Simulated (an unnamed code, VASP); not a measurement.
**Cross-check of C between VASP and the unnamed code**

One calculation is typed for both programs; each brings its own data sets. How far apart do they land? Of the first pair: The two relaxations start from unlike cells of this crystal (the structure described is the unnamed code's start), so only their ends are compared.

Calculated with the unnamed code; plane waves, with VASP 6.6.1 beside it; LDA.

## (1) The structure

It takes space group C2/m (No. 12, monoclinic). Conventional cell: a = 4.255 Å, b = 2.457 Å, c = 3.765 Å, α = 90.00°, β = 111.49°, γ = 90.00°. Nearest to C lie 3 C at 1.42 Å.

Structure file:

```cif
data_structure
_symmetry_space_group_name_H-M 'C2/m'
_symmetry_Int_Tables_number 12
_cell_length_a 4.2546
_cell_length_b 2.4566
_cell_length_c 3.7645
_cell_angle_alpha 90.000
_cell_angle_beta 111.490
_cell_angle_gamma 90.000
_cell_volume 36.61
loop_
_atom_site_label
_atom_site_type_symbol
_atom_site_symmetry_multiplicity
_atom_site_Wyckoff_symbol
_atom_site_fract_x
_atom_site_fract_y
_atom_site_fract_z
_atom_site_occupancy
C1 C 4 i 0.83336 0.00000 0.00009 1
```

## (2) VASP: relaxation of cell and atoms, LDA

The relaxed volume is the usual yardstick between codes: in a stiff, nearly cubic crystal its relative difference is about their pressure difference at one cell divided by the bulk modulus.

Lines of VASP's logs that name or quote its potential files are left out.

Contents of INCAR:

```
SYSTEM = C
PREC = Accurate
ENCUT = 600
EDIFF = 1E-07
NELM = 120
ISMEAR = 0
SIGMA = 0.02
LREAL = .FALSE.
ALGO = Normal
GGA = CA
NBANDS = 10
LORBIT = 11
LWAVE = .FALSE.
LCHARG = .FALSE.
ISIF = 3
IBRION = 2
NSW = 80
EDIFFG = -0.005
LASPH = .TRUE.
GGA_COMPAT = .FALSE.
NELMIN = 4
EFERMI = MIDGAP
KPAR = 2
```

Contents of POSCAR:

```
C
1.0
    2.1181550333     -1.2230478718     -0.0033541500
    2.1181550333      1.2230478718     -0.0033541500
   -1.3786458339      0.0000000000      3.2912014751
C
2
Direct
    0.8333882349      0.8333882349      0.0001865492
    0.1666117651      0.1666117651      0.9998134508
```

Contents of KPOINTS:

```
Automatic mesh
0
Gamma
14 14 8
0 0 0
```

Potentials, in the order of the species: C (LDA family, release 64).

Command:

```console
$ mpirun -np 2 vasp_std
```

Numbers of over 12 decimals in the logs are rounded to 6 here.

The log of the run:

```text
[banner, memory and clock lines left out]
running    2 mpi-ranks, on    1 nodes
 distrk:  each k-point on    1 cores,    2 groups
 distr:  one band on    1 cores,    1 groups

 POSCAR found type information on POSCAR C
 POSCAR found :  1 types and       2 ions
 LDA part: xc-table for (Slater(with rela. corr.)+CA(PZ))
 , standard interpolation
 POSCAR, INCAR and KPOINTS ok, starting setup
 FFT: planning ... GRIDC
 FFT: planning ... GRID_SOFT
 FFT: planning ... GRID
 WAVECAR not read
 entering main loop
       N       E                     dE             d eps       ncg     rms          rms(c)
DAV:   1    -0.579263255584E+00   -0.57926E+00   -0.45397E+03  8724   0.801E+02
DAV:   2    -0.211987465401E+02   -0.20619E+02   -0.19598E+02 11692   0.126E+02
DAV:   3    -0.216635524051E+02   -0.46481E+00   -0.46400E+00 10726   0.160E+01
DAV:   4    -0.216654261040E+02   -0.18737E-02   -0.18733E-02 10420   0.120E+00
DAV:   5    -0.216654339282E+02   -0.78242E-05   -0.78241E-05 10514   0.686E-02    0.664E+00
DAV:   6    -0.205681241737E+02    0.10973E+01   -0.10700E+00  9530   0.626E+00    0.375E+00
DAV:   7    -0.202312818105E+02    0.33684E+00   -0.10879E+00  9832   0.636E+00    0.103E+00
DAV:   8    -0.202311235312E+02    0.15828E-03   -0.22247E-02  9560   0.106E+00    0.163E-01
DAV:   9    -0.202306263862E+02    0.49714E-03   -0.11228E-03 10060   0.213E-01    0.680E-02
DAV:  10    -0.202306190701E+02    0.73161E-05   -0.10656E-04 10506   0.739E-02    0.295E-02
DAV:  11    -0.202306179120E+02    0.11581E-05   -0.36151E-06  9994   0.139E-02    0.438E-03
DAV:  12    -0.202306179178E+02   -0.57715E-08   -0.39671E-08  7414   0.177E-03
   1 F= -.20230618E+02 E0= -.20230618E+02  d E =-.202306E+02
 curvature:   0.00 expect dE= 0.000E+00 dE for cont linesearch  0.000E+00
 trial: gam= 0.00000 g(F)=  0.875E-06 g(S)=  0.552E-05 ort = 0.000E+00 (trialstep = 0.100E+01)
 search vector abs. value=  0.639E-05
 bond charge predicted
       N       E                     dE             d eps       ncg     rms          rms(c)
DAV:   1    -0.202306178167E+02    0.95309E-07   -0.20904E-04  9162   0.122E-01    0.741E-03
DAV:   2    -0.202306171943E+02    0.62238E-06   -0.21034E-06 10388   0.130E-02    0.434E-03
DAV:   3    -0.202306168220E+02    0.37228E-06   -0.55401E-07 10240   0.549E-03    0.403E-04
DAV:   4    -0.202306168219E+02    0.10459E-09   -0.19085E-08  4914   0.118E-03
   2 F= -.20230617E+02 E0= -.20230617E+02  d E =0.109584E-05
 trial-energy change:    0.000001  1 .order    0.000001   -0.000006    0.000009
 step:   0.4222(harm=  0.4222)  dis= 0.00006  next Energy=   -20.230619 (dE=-0.135E-05)
 bond charge predicted
       N       E                     dE             d eps       ncg     rms          rms(c)
DAV:   1    -0.202306196450E+02   -0.28230E-05   -0.69543E-05  9150   0.704E-02    0.425E-03
DAV:   2    -0.202306194402E+02    0.20487E-06   -0.69802E-07 10380   0.749E-03    0.249E-03
DAV:   3    -0.202306193169E+02    0.12323E-06   -0.18093E-07  8850   0.314E-03    0.223E-04
DAV:   4    -0.202306193170E+02   -0.86175E-10   -0.70776E-09  4626   0.726E-04
   3 F= -.20230619E+02 E0= -.20230619E+02  d E =-.139925E-05
 curvature:  -0.21 expect dE=-0.496E-06 dE for cont linesearch -0.152E-09
 trial: gam= 0.35732 g(F)=  0.521E-06 g(S)=  0.183E-05 ort = 0.677E-07 (trialstep = 0.884E+00)
 search vector abs. value=  0.322E-05
 reached required accuracy - stopping structural energy minimisation
```

Hardware: 2 MPI ranks of Intel Xeon 6975P-C (Granite Rapids), shared host.

Parts of OUTCAR (step 2):

```text
ion  position               nearest neighbor table
   1  0.833  0.833  0.000-   2 1.41   2 1.41   2 1.41
   2  0.167  0.167  1.000-   1 1.41   1 1.41   1 1.41

  LATTYP: Found a base centered monoclinic cell.
 ALAT       =     4.2363153780
 B/A-ratio  =     0.5774111522
 C/A-ratio  =     0.8423090808
 COS(beta)  =    -0.3878207752

 Subroutine GETGRP returns: Found  4 space group operations
 (whereof  4 operations were pure point group operations)

The static configuration has the point symmetry C_2h.

 Found    429 irreducible k-points:

   k-points           NKPTS =    429   k-points in BZ     NKDIM =    429   number of bands    NBANDS=     10

   dimension x,y,z NGX =    20 NGY =   20 NGZ =   30
   dimension x,y,z NGXF=    40 NGYF=   40 NGZF=   60

   ENCUT  =  600.0 eV  44.10 Ry    6.64 a.u.   4.89  4.89  7.13*2*pi/ulx,y,z

   NELECT =       8.0000    total number of electrons

 k-points in reciprocal lattice and weights: Automatic mesh
   0.00000000  0.00000000  0.00000000       0.001
   0.07142857 -0.00000000 -0.00000000       0.003
   0.14285714 -0.00000000  0.00000000       0.003
   0.21428571 -0.00000000  0.00000000       0.003
   0.28571429 -0.00000000  0.00000000       0.003
   0.35714286 -0.00000000 -0.00000000       0.003
   0.42857143 -0.00000000  0.00000000       0.003
   0.50000000 -0.00000000 -0.00000000       0.001
   0.07142857  0.07142857 -0.00000000       0.001
[...]
-0.42857143  0.42857143  0.50000000       0.001
   0.50000000  0.50000000  0.50000000       0.001

 average (electrostatic) potential at core
       1 -54.6283       2 -54.6283

 E-fermi :   4.9452

 k-point     1 :       0.0000    0.0000    0.0000
  band No.  band energies     occupation
      1     -14.7657      2.00000
      2      -1.7013      2.00000
      3       1.8991      2.00000
      4       1.8995      2.00000
      5       8.8529      0.00000
      6      13.3590      0.00000
      7      13.3659      0.00000
      8      16.3964      0.00000
      9      18.3724      0.00000
    ...

 k-point     2 :       0.0714   -0.0000   -0.0000
  band No.  band energies     occupation
      1     -14.6409      2.00000
      2      -1.5759      2.00000
      3       1.4230      2.00000
      4       1.6422      2.00000
      5       9.0296      0.00000
      6      13.4331      0.00000
      7      13.8873      0.00000
      8      15.9637      0.00000
      9      18.5638      0.00000
    ...

 k-point     3 :       0.1429   -0.0000    0.0000
  band No.  band energies     occupation
      1     -14.2678      2.00000
      2      -1.2016      2.00000
      3       0.1677      2.00000
      4       1.0050      2.00000
      5       9.5588      0.00000
      6      13.5004      0.00000
      7      14.7930      0.00000
      8      15.3116      0.00000
      9      19.1660      0.00000
    ...

  Total       -0.0014504     -0.0043015      0.0006888      0.0000000      0.0000000     -0.0052334
  in kB       -0.1363470     -0.4043539      0.0647497      0.0000000      0.0000000     -0.4919639
  external PRESSURE =      -0.1586504 kB  Pullay stress =       0.0000000 kB

  energy-cutoff  :      600.00
  volume of cell :       17.04
      direct lattice vectors                 reciprocal lattice vectors
     2.118433802 -1.223074637 -0.003469522     0.236185496 -0.408805795  0.098958667
     2.118433802  1.223074637 -0.003469522     0.236185496  0.408805795  0.098958667
    -1.379006408  0.000000000  3.291286373     0.000497952  0.000000000  0.304041206

 POSITION                                       TOTAL-FORCE (eV/Angst)
 -----------------------------------------------------------------------------------
      3.53076      0.00000     -0.00519        -0.002309      0.000000     -0.000264
     -0.67290      0.00000      3.28954         0.002309      0.000000      0.000264
 -----------------------------------------------------------------------------------
    total drift:                                0.000000      0.000000     -0.000000

  FREE ENERGIE OF THE ION-ELECTRON SYSTEM (eV)
  ---------------------------------------------------
  free  energy   TOTEN  =       -20.2306193170 eV

  energy  without entropy=      -20.2306193170  energy(sigma->0) =      -20.23061932

 reached required accuracy - stopping structural energy minimisation

 total charge
# of ion       s       p       d       tot
------------------------------------------
    1        0.858   1.815   0.000   2.673
    2        0.858   1.815   0.000   2.673
--------------------------------------------------
tot          1.716   3.630   0.000   5.346

[... 3 further parts left out ...]
```

## (3) the unnamed code: relaxation of cell and atoms, LDA

The unnamed code runs on its default PAW (the set named soft_2) files.

Its own start cell and the same functional (in two slightly different forms), mesh and smearing now go to the unnamed code, which takes its cutoff from its data sets.

Contents of input.yaml:

```yaml
crystal:
  lattice:
    - [2.12732, -1.228282, 0.0]
    - [2.12732, 1.228282, 0.0]
    - [-1.37907, 0.0, 3.50283]
  atoms:
    - { symbol: C, position: [0.833356, 0.833356, 9.3e-05] }
    - { symbol: C, position: [0.166644, 0.166644, 0.999907] }
kpoints:
  mp_grid: { grid: [14, 14, 8] }
hamiltonian:
  xc: lda
scf:
  occupations: { method: gaussian, width: 0.02 }
output:
  forces: true
  stress: true
  eigenvalues: true
relax:
  adjacent_minimum: "off"
  f_tol: 0.005
  max_steps: 80
  cell: { stress_tol: 0.05 }
```

Command:

```console
$ dft run input.yaml --threads 2 --pin off --max-ram 5120MiB --backend cpu --events-out ev --progress --plain --runs-dir out
```

The log of the run:

```text
Engine: dft, aarch64-unknown-linux-gnu
Pseudopotentials: kind: paw
Pseudopotential: C, paw, valence charge 4, recommended cutoff 420 eV (normal), C.paw
Functional definition: SPW92
  exchange = slater_x
  correlation = pw_c
Crystal: 2 atoms, lattice volume = 18.305 Å³
Basis set: ecut = 420 eV, 359 PW (Γ)
Bands: 8, of which v1, the nominal top of the filled ones, is band 4 counted from 1 (3 counted from 0)
Symmetry: 4 space group operations
Space group: C2/m (ITA 12), of the structure as read, at distance tolerance 2.6e-5 Å
k-points: 429 of 1568
Non-local potential: C, projectors of the file, l = 0: 2, l = 1: 2, l = 2: 1
PAW form: soft (Blöchl's): semilocal exchange-correlation on the pseudo side does not see the compensation charge
PAW frozen core: C, regenerated for the run's functional, and the local potential with it (the file was generated under x = pbe(κ = 0.804, μ = 0.219515), c = pbe(β = 0.066725))
PAW one-centre angular grid: C, 110 points (default); XC on 64 Gauss nodes
Initial density: superposition of atomic densities (neutral atoms: chi_scale 0, normalization atom), corrected by the library's trained network
Initial wavefunctions: pseudopotential atomic-orbital guess
Functional: x = slater, c = lda
SCF iter   1: F=—  HF=-485.961303 eV  |F-HF|=—  |Δ(HF+E_count)|=         —  Δρ=5.92e-3  dr2=2.02e-3  ethr=1.77e-3  ⟨swp⟩=4.8  Hψ=22854  notcnv=0
preconditioner: auto → none  [insulator: Δε(μ)=0.769 eV  Ē_g=18.144 eV  σ=0.020 eV  W_gap=1.00  n_scr=2 (ndim 8)  ℏωp=24.5 eV  f_vac=0.025  D(μ)=0.00/eV (n_scr^D=0)  ε∞_Penn≈2.8]
SCF iter   2: F=—  HF=-485.961207 eV  |F-HF|=—  |Δ(HF+E_count)|=   9.54e-5  Δρ=2.84e-3  dr2=4.71e-4  ethr=2.53e-5  ⟨swp⟩=2.6  Hψ=8179  notcnv=0
SCF iter   3: F=—  HF=-485.961111 eV  |F-HF|=—  |Δ(HF+E_count)|=   9.59e-5  Δρ=1.62e-4  dr2=5.52e-6  ethr=5.89e-6  ⟨swp⟩=1.1  Hψ=3586  notcnv=0
SCF iter   4: F=—  HF=-485.961110 eV  |F-HF|=—  |Δ(HF+E_count)|=   1.85e-6  Δρ=3.91e-5  dr2=1.67e-7  ethr=6.90e-8  ⟨swp⟩=2.5  Hψ=5104  notcnv=0
iter 5 did not close the SCF: its close was put off for the readings that it lacked (scf_convergence_deferred on its scf_iter line)
SCF iter   5: F=-485.961109 eV  HF=-485.961109 eV  |F-HF|=7.94e-9  |Δ(HF+E_count)|=   4.49e-8  Δρ=1.01e-5  dr2=1.38e-8  ethr=2.09e-9  ⟨swp⟩=2.2  Hψ=4824  notcnv=0
SCF iter   6: F=-485.961109 eV  HF=-485.961109 eV  |F-HF|=1.46e-11  |Δ(HF+E_count)|=   5.03e-9  Δρ=7.58e-7  dr2=4.55e-11  ethr=1.72e-10  ⟨swp⟩=2.1  Hψ=11457  notcnv=0
SCF 1 converged in 6 iterations: F = -485.961109 eV  dr2 = 4.55e-11
  greatest PAW one-centre occupation: 0.667 electrons in one spin orbital (limit 2), on the C atom at site 1 (counted from 0), in its partial waves of l = 0
relax step   1: F+E_penalty+E_count = -485.96110948 eV  Δ(F+E_penalty+E_count) = +0.000e0 eV  max|allowed force component| = 4.485e-3 eV/Å  Δτ_max = 0.0000 Å  P = -4.108 GPa  Ω = 18.305 Å³  (6 SCF iters, dr2 threshold 1.00e-7 eV, accepted)
[...]
relax step  10: F+E_penalty+E_count = -485.96743126 eV  Δ(F+E_penalty+E_count) = +2.886e-4 eV  max|allowed force component| = 1.984e-4 eV/Å  Δτ_max = 0.0000 Å  P = -0.021 GPa  Ω = 17.260 Å³  stress off target by 5.00e-2 GPa  SCF on the basis re-selected at this cell (its energy is not comparable with the rows above)  (6 SCF iters)
[...]
relax step  11: F+E_penalty+E_count = -485.96755430 eV  Δ(F+E_penalty+E_count) = -1.230e-4 eV  max|allowed force component| = 8.217e-5 eV/Å  Δτ_max = 0.0000 Å  P = +0.001 GPa  Ω = 17.236 Å³  energy of the carried Pulay correction = +1.194e-4 eV  (8 SCF iters, dr2 threshold 6.26e-9 eV, accepted)
[...]
relax step  12: F+E_penalty+E_count = -485.96743959 eV  Δ(F+E_penalty+E_count) = +1.147e-4 eV  max|allowed force component| = 1.036e-4 eV/Å  Δτ_max = 0.0000 Å  P = -0.002 GPa  Ω = 17.236 Å³  stress off target by 1.14e-2 GPa  SCF on the basis re-selected at this cell (its energy is not comparable with the rows above)  (8 SCF iters)
basis re-selected at this cell: Δ(F+E_penalty+E_count) = +1.147e-4 eV, ΔP = -0.003 GPa vs the last step (what re-selecting the basis moved, of the pressure what is left beyond the Pulay correction that the steps carried, after the strain that the cell walked since its last selection, with what the two solves' SCF thresholds leave and, on support functions, any second-order correction that the steps lacked; it is no m [...]
SCF converged after 8 iterations
Free energy (F): -485.967440 eV
Harris-Foulkes:  -485.967440 eV  (|F-HF|=1.71e-13)
Internal energy: -485.967440 eV  (E = F + TS)
E sigma→0 (E₀):  -485.967440 eV
Fermi energy:    7.031618 eV
--- Per-component energies (eV) ---
  E_band       = -17.341543
  E_kinetic    = 183.076266
  E_local      = -306.516750  (includes V_loc(G=0)·N_el)
  E_nonlocal   = 57.147747
  E_hartree    = 91.512757
  E_xc         = -95.358181
  E_vxc        = -118.570352  (∫ρ·V_xc dr)
  E_paw        = -183.925849  (= ΣΔE_a)
  E_vpaw       = -15.503986  (= ΣTr[D̂ρ^β])
  E_aug_tail   = 0.000019  (compensation charges beyond the density's cutoff)
  E_ewald      = -232.029113
  E_core_change = 0.125665  (= ΣΔE_core)
  E_smearing   = -0.000000  (= −TS)
  E_closure    = -0.000000  (closes the sum)
  Σ components = -485.967440   (vs F -485.967440, Δ=0.00e0)
--- Forces (eV/Å), atoms counted from 1 ---
  atom   1  C     -0.00010361    -0.00000000    -0.00003963
  atom   2  C      0.00010361     0.00000000     0.00003963
  max |Σ_I F_I| component: 1.36e-20 eV/Å
--- Stress (GPa, compression-positive) ---
        0.002801      -0.000000      -0.002348
       -0.000000       0.002638       0.000000
       -0.002348       0.000000      -0.010996
  P = ⅓ Tr σ = -0.0019 GPa (-0.019 kbar)
--- Band table (eV; the first three rows and the last of 429) ---
  k-point 0: bands = ["-12.6747", "0.2974", "3.9905", "3.9906", "10.8366", "15.4773", "15.4773", "18.4938"]
  k-point 1: bands = ["-12.6285", "-0.0775", "3.9880", "3.9881", "11.6088", "15.4687", "15.4687", "18.5247"]
  k-point 2: bands = ["-12.5129", "-0.8704", "3.9812", "3.9812", "13.5516", "15.4503", "15.4505", "18.5995"]
  k-point 428: bands = ["-7.1840", "-6.3677", "0.5465", "4.9503", "8.9624", "14.9247", "18.6236", "19.1410"]
--- Relaxed structure (8 steps of the walk, 8 accepted, 4 SCFs on fresh bases) ---
  F+E_penalty+E_count = -485.96743959 eV   max|allowed force component| = 1.036e-4 eV/Å   (the final SCF, on the basis selected at the relaxed cell)
  cell:  # Å, volume = 17.2361 Å³
    - [2.117298, -1.222434, -0.011597]
    - [2.117298, 1.222434, -0.011597]
    - [-1.391670, 0.0, 3.337302]
  atoms:
    - { symbol: C, position: [0.833383, 0.833383, 0.00014978] }
    - { symbol: C, position: [0.166617, 0.166617, 0.999850] }
```

The job ended after 30 s (2 threads of Arm Neoverse V1, shared host).

The column dr2 measures how far the density is from self-consistency, as an energy; F and HF (Harris–Foulkes) agree once it is small.

## (4) Side by side

Known differences besides the potentials themselves: the two LDA forms differ slightly; the cutoff is 420 eV in the unnamed code and 600 eV in VASP; VASP's log shows a relativistic correction to its local exchange, the unnamed code's none; the unnamed code adds a Pulay correction to the stress that steers its cell, VASP none. Total energies have different zeros and are not compared.

The two programs side by side:

```csv
quantity,unnamed code,VASP,difference
volume (Å³),17.24,17.04,+1.13 %
"edge a after relaxation, in the typed setting (Å)",2.445,2.446,-0.05 %
"edge c after relaxation, in the typed setting (Å)",3.616,3.568,+1.33 %
```

Found at a tolerance of 0.01 Å, the end structures differ in symmetry: R-3m in the unnamed code, C2/m in VASP; the atoms lie within 0.05 Å of each other, which can come from where the walks stopped or from unlike electronic states.

(Continued in part 2 of 2.)

[Lines on the potential files, build, host, timing and source positions are cut from VASP's logs without a mark.]

[Logs are printed without paths, hosts, clocks, repeated set-up lines and the standing remarks that a program may print on its own settings, such as how far it seeks lower states.]

[Hosts, paths, dates, database ids (printed as entryN), source tags and the programs' standing remarks are cut or masked in the printed files.]

[VASP runs that did not converge can be left out without a line of their own.]
